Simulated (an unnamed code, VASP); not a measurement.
# TiNi in two plane-wave programs, part 2 of 2

Wanted: the spread between two codes on one cell, functional and k mesh. The cell is taken from a series of VASP runs on this material, whose earlier steps may have relaxed, scaled or displaced it; both programs get it as it stands.

VASP 6.6.1 and the unnamed code.

So far: The starting structure; VASP: relaxation of cell and atoms, PBEsol with D3(BJ).

## (3) the unnamed code: relaxation of cell and atoms, PBEsol with D3(BJ)

Level of this step: the unnamed code beside VASP: Kohn-Sham DFT, plane waves, PBEsol with D3(BJ) (unnamed code).

The unnamed code runs on its default PAW (the set named soft_2) files.

The same cell, functional, mesh and smearing now go to the unnamed code, which takes its cutoff from its data sets.

The input, input.yaml:

```yaml
crystal:
  lattice:
    - [2.8262689358, 0.0, -0.0377521092]
    - [0.0, 3.9622292655, 0.0]
    - [-0.6923666458, 0.0, 4.5423080742]
  atoms:
    - { symbol: Ni, position: [0.0477741109, 0.75, 0.1724129195], spin: 1.0 }
    - { symbol: Ni, position: [0.9522258891, 0.25, 0.8275870805], spin: 1.0 }
    - { symbol: Ti, position: [0.5974290154, 0.25, 0.2869139714], spin: 1.0 }
    - { symbol: Ti, position: [0.4025709846, 0.75, 0.7130860286], spin: 1.0 }
hamiltonian:
  xc: pbesol
  pseudopotentials: { kind: paw }
  dispersion: d3bj
magnetization:
  spin_polarized: true
kpoints:
  mp_grid: { grid: [12, 10, 8] }
scf:
  occupations: { method: methfessel_paxton, width: 0.15 }
relax:
  f_tol: 0.01
  max_steps: 60
  cell: { stress_tol: 0.05 }
output:
  forces: true
  stress: true
```

Launch:

```sh
dft run input.yaml --threads 4 --pin off --max-ram 9216MiB --backend cpu --events-out ev --progress --plain --runs-dir out
```

Numbers of over 12 decimals in the logs are rounded to 6 here.

Log:

```text
Engine: dft, aarch64-unknown-linux-gnu
Pseudopotentials: kind: paw
Pseudopotential: Ni, paw, valence charge 18, recommended cutoff 420 eV (normal), Ni.paw
Pseudopotential: Ti, paw, valence charge 12, recommended cutoff 420 eV (normal), Ti.paw
Functional definition: PBEsol
  exchange = pbesol_x
  correlation = pbesol_c
Crystal: 4 atoms, lattice volume = 50.763 Å³
Basis set: ecut = 420 eV, 1001 PW (Γ), exchange–correlation on 40×54×64 points (8 copies of the dense FFT grid, shifted against one another)
Bands: 39, of which v1, the nominal top of the filled ones, is band 30 counted from 1 (29 counted from 0)
Symmetry: 4 space group operations
Space group: P21/m (ITA 11), of the structure as read, at distance tolerance 3.7e-5 Å
Magnetic group: BNS 11.50 (UNI 57), of the structure as read, at distance tolerance 3.7e-5 Å
k-points: 300 of 960
Non-local potential: Ni, projectors of the file, l = 0: 3, l = 1: 2, l = 2: 3, l = 3: 1
Non-local potential: Ti, projectors of the file, l = 0: 3, l = 1: 2, l = 2: 3, l = 3: 1
PAW form: soft (Blöchl's): semilocal exchange-correlation on the pseudo side does not see the compensation charge
PAW frozen core: Ni, regenerated for the run's functional, and the local potential with it (the file was generated under x = pbe(κ = 0.804, μ = 0.219515), c = pbe(β = 0.066725))
PAW frozen core: Ti, regenerated for the run's functional, and the local potential with it (the file was generated under x = pbe(κ = 0.804, μ = 0.219515), c = pbe(β = 0.066725))
PAW one-centre angular grid: Ni, 590 points (default); XC on 64 Gauss nodes
PAW one-centre angular grid: Ti, 590 points (default); XC on 64 Gauss nodes
Initial density: superposition of atomic densities (chi_scale 0.1, normalization cell)
Starting moments: Σ|m| = 4 μB on 4 of 4 sites
Initial wavefunctions: pseudopotential atomic-orbital guess
Functional: x = pbesol(κ = 0.804, μ = 0.123457), c = pbesol(β = 0.046)
SCF iter   1: F=—  HF=-16559.894375 eV  |F-HF|=—  |Δ(HF+E_count)|=         —  Δρ=9.54e-2 (↑9.54e-2 ↓3.49e-2)  dr2=3.50e0  dr2_m=1.30e0  M=1.661 μB ∫|m|=1.670 μB  β_m=0.30  ethr=3.10e-3  ⟨swp⟩=3.8  Hψ=70795  notcnv=0
Mixer restart at iter 1: flushing history
preconditioner: auto → Kerker (q_TF=auto, 2.805 Å⁻¹)  [metal: Δε(μ)=0.002 eV  Ē_g=5.458 eV  σ=0.150 eV  W_gap=0.01  n_scr=18 (ndim 8)  ℏωp=27.6 eV  f_vac=0.000  D(μ)=3.68/eV (n_scr^D=40)]
spin=Collinear: Kerker preconditioning applied to the charge; magnetization (m = ρ↑ − ρ↓) channel mixes plain (no charge-response kernel on spin).
SCF iter   2: F=—  HF=-16559.017486 eV  |F-HF|=—  |Δ(HF+E_count)|=   8.77e-1  Δρ=5.37e-2 (↑5.37e-2 ↓4.99e-2)  dr2=1.94e0  dr2_m=9.21e-1  M=1.423 μB ∫|m|=1.430 μB  β_m=0.46  ethr=3.10e-3  ⟨swp⟩=2.0  Hψ=39603  notcnv=0  defer=869
SCF iter   3: F=—  HF=-16560.294498 eV  |F-HF|=—  |Δ(HF+E_count)|=    1.28e0  Δρ=3.96e-2 (↑3.70e-2 ↓3.96e-2)  dr2=7.48e-1  dr2_m=5.83e-1  M=1.056 μB ∫|m|=1.066 μB  β_m=0.52  ethr=3.10e-3  ⟨swp⟩=2.7  Hψ=36859  notcnv=0  defer=869
SCF iter   4: F=—  HF=-16561.461798 eV  |F-HF|=—  |Δ(HF+E_count)|=    1.17e0  Δρ=2.92e-2 (↑1.36e-2 ↓2.92e-2)  dr2=3.60e-1  dr2_m=1.80e-1  M=0.513 μB ∫|m|=0.523 μB  β_m=0.79  ethr=1.25e-3  ⟨swp⟩=2.1  Hψ=32955  notcnv=0  defer=815
SCF iter   5: F=—  HF=-16561.580734 eV  |F-HF|=—  |Δ(HF+E_count)|=   1.19e-1  Δρ=1.40e-2 (↑1.40e-2 ↓1.27e-2)  dr2=2.63e-1  dr2_m=5.18e-4  M=-0.001 μB ∫|m|=0.022 μB  β_m=0.90  ethr=5.99e-4  ⟨swp⟩=2.2  Hψ=36636  notcnv=0  defer=807
SCF iter   6: F=—  HF=-16561.650388 eV  |F-HF|=—  |Δ(HF+E_count)|=         —  Δρ=1.24e-2 (↑1.24e-2 ↓1.11e-2)  dr2=1.95e-1  dr2_m=4.12e-4  M=0.009 μB ∫|m|=0.014 μB  β_m=0.90  ethr=4.38e-4  ⟨swp⟩=2.0  Hψ=30707  notcnv=0  defer=776
Mixer restart at iter 6: flushing history
SCF iter   7: F=—  HF=-16561.777737 eV  |F-HF|=—  |Δ(HF+E_count)|=   1.27e-1  Δρ=2.46e-2 (↑2.41e-2 ↓2.46e-2)  dr2=6.92e-1  dr2_m=4.74e-5  M=0.003 μB ∫|m|=0.005 μB  β_m=0.59  ethr=3.25e-4  ⟨swp⟩=2.0  Hψ=46033  notcnv=0  defer=777  recentre
SCF iter   8: F=—  HF=-16561.632217 eV  |F-HF|=—  |Δ(HF+E_count)|=   1.46e-1  Δρ=4.53e-3 (↑4.53e-3 ↓3.84e-3)  dr2=2.65e-2  dr2_m=1.01e-4  M=0.004 μB ∫|m|=0.007 μB  β_m=0.55  ethr=3.25e-4  ⟨swp⟩=2.0  Hψ=50577  notcnv=0  defer=772
SCF iter   9: F=—  HF=-16561.629187 eV  |F-HF|=—  |Δ(HF+E_count)|=   3.03e-3  Δρ=2.55e-4 (↑2.24e-4 ↓2.55e-4)  dr2=3.82e-5  dr2_m=8.70e-6  M=0.002 μB ∫|m|=0.003 μB  β_m=0.78  ethr=4.42e-5  ⟨swp⟩=2.0  Hψ=30319  notcnv=0  defer=774
SCF iter  10: F=—  HF=-16561.629373 eV  |F-HF|=—  |Δ(HF+E_count)|=   1.86e-4  Δρ=2.84e-4 (↑1.91e-4 ↓2.84e-4)  dr2=6.78e-5  dr2_m=1.75e-6  M=0.001 μB ∫|m|=0.001 μB  β_m=0.77  ethr=6.36e-8  ⟨swp⟩=2.0  Hψ=40427  notcnv=0  defer=774
SCF iter  11: F=—  HF=-16561.611894 eV  |F-HF|=—  |Δ(HF+E_count)|=         —  Δρ=4.45e-4 (↑4.45e-4 ↓4.29e-4)  dr2=3.55e-4  dr2_m=2.47e-7  M=0.000 μB ∫|m|=0.001 μB  β_m=0.77  ethr=6.36e-8  ⟨swp⟩=2.0  Hψ=31496  notcnv=0  defer=774
Mixer restart at iter 11: flushing history
iteration 11: the input's own smearing fills from here on; a Gaussian of 0.15 eV has filled iterations ahead of it
[...]
SCF iter  17: F=-16561.611824 eV  HF=-16561.611824 eV  |F-HF|=4.16e-9  |Δ(HF+E_count)|=   4.01e-8  S|Δr|=    0.00e0  Δρ=2.55e-6 (↑2.55e-6 ↓2.41e-6)  dr2=7.59e-9  dr2_m=3.40e-12  M=0.000 μB ∫|m|=0.000 μB  ethr=1.67e-10  ⟨swp⟩=3.0  Hψ=73950  notcnv=0
WARN: the starting moments were not kept: the SCF closed with an absolute magnetisation of 1.7e-6 μB, where they sum to 4 μB in size (4 sites). That is at most 0.1 of that sum. Measured as dr2_m measures the in/out step, that magnetisation stands 2.2e-12 eV from none, at or under the dr2_threshold of 1.0e-7 eV: it is no larger than a step whose dr2_m would equal this threshold. The system may hold no moment; this SCF [...]
SCF 1 converged in 17 iterations: F = -16561.611824 eV  dr2 = 7.59e-9
  greatest PAW one-centre occupation: 1.000 electrons in one spin orbital (limit 2), on the Ni atom at site 1 (counted from 0), in its partial waves of l = 1
relax step   1: F+E_penalty+E_count = -16561.61182361 eV  Δ(F+E_penalty+E_count) = +0.000e0 eV  max|allowed force component| = 1.261e-2 eV/Å  Δτ_max = 0.0000 Å  P = +0.449 GPa  Ω = 50.763 Å³  (17 SCF iters, dr2 threshold 1.00e-7 eV, accepted)
[...]
relax step   2: F+E_penalty+E_count = -16561.61206512 eV  Δ(F+E_penalty+E_count) = -2.415e-4 eV  max|allowed force component| = 1.146e-2 eV/Å  Δτ_max = 0.0025 Å  P = +0.049 GPa  Ω = 50.887 Å³  energy of the carried Pulay correction = -3.115e-5 eV  (8 SCF iters, dr2 threshold 4.00e-7 eV, accepted)
[...]
relax step   3: F+E_penalty+E_count = -16561.61210527 eV  Δ(F+E_penalty+E_count) = -4.015e-5 eV  max|allowed force component| = 6.709e-3 eV/Å  Δτ_max = 0.0007 Å  P = -0.039 GPa  Ω = 50.917 Å³  energy of the carried Pulay correction = -3.860e-5 eV  (7 SCF iters, dr2 threshold 7.71e-8 eV, accepted)
[...]
relax step   4: F+E_penalty+E_count = -16561.61214786 eV  Δ(F+E_penalty+E_count) = -4.259e-5 eV  max|allowed force component| = 7.556e-3 eV/Å  Δτ_max = 0.0043 Å  P = -0.002 GPa  Ω = 50.924 Å³  energy of the carried Pulay correction = -4.052e-5 eV  (7 SCF iters, dr2 threshold 2.05e-8 eV, accepted)
[...]
relax step   5: F+E_penalty+E_count = -16561.61216912 eV  Δ(F+E_penalty+E_count) = -2.126e-5 eV  max|allowed force component| = 5.057e-3 eV/Å  Δτ_max = 0.0015 Å  P = +0.020 GPa  Ω = 50.931 Å³  energy of the carried Pulay correction = -4.218e-5 eV  (7 SCF iters, dr2 threshold 1.57e-8 eV, accepted)
[...]
relax step   6: F+E_penalty+E_count = -16561.61220723 eV  Δ(F+E_penalty+E_count) = -3.811e-5 eV  max|allowed force component| = 5.072e-3 eV/Å  Δτ_max = 0.0000 Å  P = +0.020 GPa  Ω = 50.931 Å³  stress off target by 4.68e-2 GPa  SCF on the basis re-selected at this cell (its energy is not comparable with the rows above)  (5 SCF iters)
basis re-selected at this cell: Δ(F+E_penalty+E_count) = -3.811e-5 eV, ΔP = +0.000 GPa vs the last step (what re-selecting the basis moved, of the pressure what is left beyond the Pulay correction that the steps carried, after the strain that the cell walked since its last selection, with what the two solves' SCF thresholds leave and, on support functions, any second-order correction that the steps lacked; it is no m [...]
SCF converged after 5 iterations
Stability not checked: this state was not tested for a lower state beside it, because cold or Methfessel-Paxton smearing, or corrected tetrahedra, fill the levels in a way that the test cannot read (fill_not_monotonic; see scf.lower_state_search)
Magnetization: -0.0000 μB (30.0000 up, 30.0000 down)
Absolute magnetization: 0.0000 μB (∫|ρ↑−ρ↓|, with the PAW one-centre terms)
Spin contamination: 0.0000 ħ² per cell (⟨S²⟩ above its minimum at these occupations)
Per-site moments (μB) at R_I (Å): [(1.2724552945036666e-7, 1.015378), (1.2724552954426942e-7, 1.015378), (-8.696824338837573e-8, 1.015378), (-8.696824325336713e-8, 1.015378)]
Free energy (F): -16561.612207 eV
Harris-Foulkes:  -16561.612207 eV  (|F-HF|=1.46e-11)
Internal energy: -16561.615915 eV  (E = F + TS)
E sigma→0 (E₀):  -16561.613134 eV
Entropy (-TS):   0.003708 eV (0.927 meV/atom)
Fermi energy:    17.159341 eV
Step filling:    the computed levels leave a gap of 0.0023 eV = 0.0 smearing widths at the electron count; against every level under it full and every level over it empty, smearing changes F+E_penalty+E_count by +1.205 meV and its σ→0 estimate by +0.278 meV
--- Per-component energies (eV) ---
  E_band       = -849.648973
  E_kinetic    = 1118.919346
  E_local      = -9189.314279  (includes V_loc(G=0)·N_el)
  E_nonlocal   = 1282.052720
  E_hartree    = 3892.388846
  E_xc         = -367.246969
  E_vxc        = -468.167743  (∫ρ·V_xc dr)
  E_paw        = -5229.092209  (= ΣΔE_a)
  E_vpaw       = -1377.917675  (= ΣTr[D̂ρ^β])
  E_aug_tail   = 0.001143  (compensation charges beyond the density's cutoff)
  E_ewald      = -8067.743253
  E_disp       = -2.254607  (pairwise vdW)
  E_core_change = 0.673346  (= ΣΔE_core)
  E_smearing   = 0.003708  (= −TS)
  E_closure    = -0.000000  (closes the sum)
  Σ components = -16561.612207   (vs F -16561.612207, Δ=0.00e0)
--- Forces (eV/Å), atoms counted from 1 ---
  atom   1  Ni     0.00152331    -0.00000000    -0.00220422
  atom   2  Ni    -0.00152331     0.00000000     0.00220422
  atom   3  Ti    -0.00033410     0.00000000     0.00507156
  atom   4  Ti     0.00033410    -0.00000000    -0.00507156
  max |Σ_I F_I| component: 0.00e0 eV/Å
--- Stress (GPa, compression-positive) ---
        0.033887      -0.000000       0.018372
       -0.000000       0.006402       0.000000
        0.018373       0.000000       0.020677
  P = ⅓ Tr σ = 0.0203 GPa (0.203 kbar)
--- Relaxed structure (5 steps of the walk, 5 accepted, 1 SCFs on fresh bases) ---
  F+E_penalty+E_count = -16561.61220723 eV   max|allowed force component| = 5.072e-3 eV/Å   (the final SCF, on the basis selected at the relaxed cell)
  cell:  # Å, volume = 50.9311 Å³
    - [2.835200, 2.469608138656128e-18, -0.048874]
    - [3.44963639427403e-18, 3.958882, -9.41760900566757e-19]
    - [-0.712329, -1.6824320036670434e-18, 4.549885]
  atoms:
    - { symbol: Ni, position: [0.050132, 0.75, 0.172552] }
    - { symbol: Ni, position: [0.949868, 0.25, 0.827448] }
    - { symbol: Ti, position: [0.598861, 0.25, 0.286134] }
    - { symbol: Ti, position: [0.401139, 0.75, 0.713866] }
```

Wall time 84 s (4 threads of Arm Neoverse V2, shared host); peak memory 1 GiB; 5.5 min of CPU time.

## (4) Side by side

Known differences besides the potentials themselves: both relaxations stop at a tolerance, which leaves soft axes loose, and VASP keeps its plane-wave basis; the data sets hold 60 valence electrons in the unnamed code (default PAW (the set named soft_2) files) and 44 in VASP; the cutoff is 420 eV in the unnamed code and 450 eV in VASP; the unnamed code makes its cores anew for this functional, VASP keeps those of its PBE data sets; the unnamed code adds a Pulay correction to the stress that steers its cell, VASP none. Total energies have different zeros and are not compared.

The two programs side by side:

```
                                         quantity  unnamed  VASP  difference
                                      volume (Å³)   50.93  50.73     +0.40 %
edge a after relaxation, in the typed setting (Å)   2.836  2.826     +0.35 %
edge b after relaxation, in the typed setting (Å)   3.959  3.962     -0.08 %
edge c after relaxation, in the typed setting (Å)   4.605  4.595     +0.23 %
```

The walks stopped with 0.02 GPa left in the unnamed code and -0.06 GPa in VASP; each walk ends within a tolerance, so the volume difference is uncertain by about these residues over the bulk modulus, most in soft cells.

## (5) Results

```json
{"difference in volume (relaxation of cell and atoms, PBEsol with D3(BJ))": "0.40 %"}
```

What this shows: The difference in volume is 0.40 % (relaxation of cell and atoms, PBEsol with D3(BJ)), within the 1.2 % picked in this series as the mark of a large difference, as far as the stopping tolerances let one tell. How closely two codes agree says nothing of how well the functional describes the real material.

[Lines on the potential files, build, host, timing and source positions are cut from VASP's logs without a mark.]

[Logs are printed without paths, hosts, clocks, repeated set-up lines and the standing remarks that a program may print on its own settings, such as how far it seeks lower states.]

[Hosts, paths, dates, database ids (printed as entryN), source tags and the programs' standing remarks are cut or masked in the printed files.]
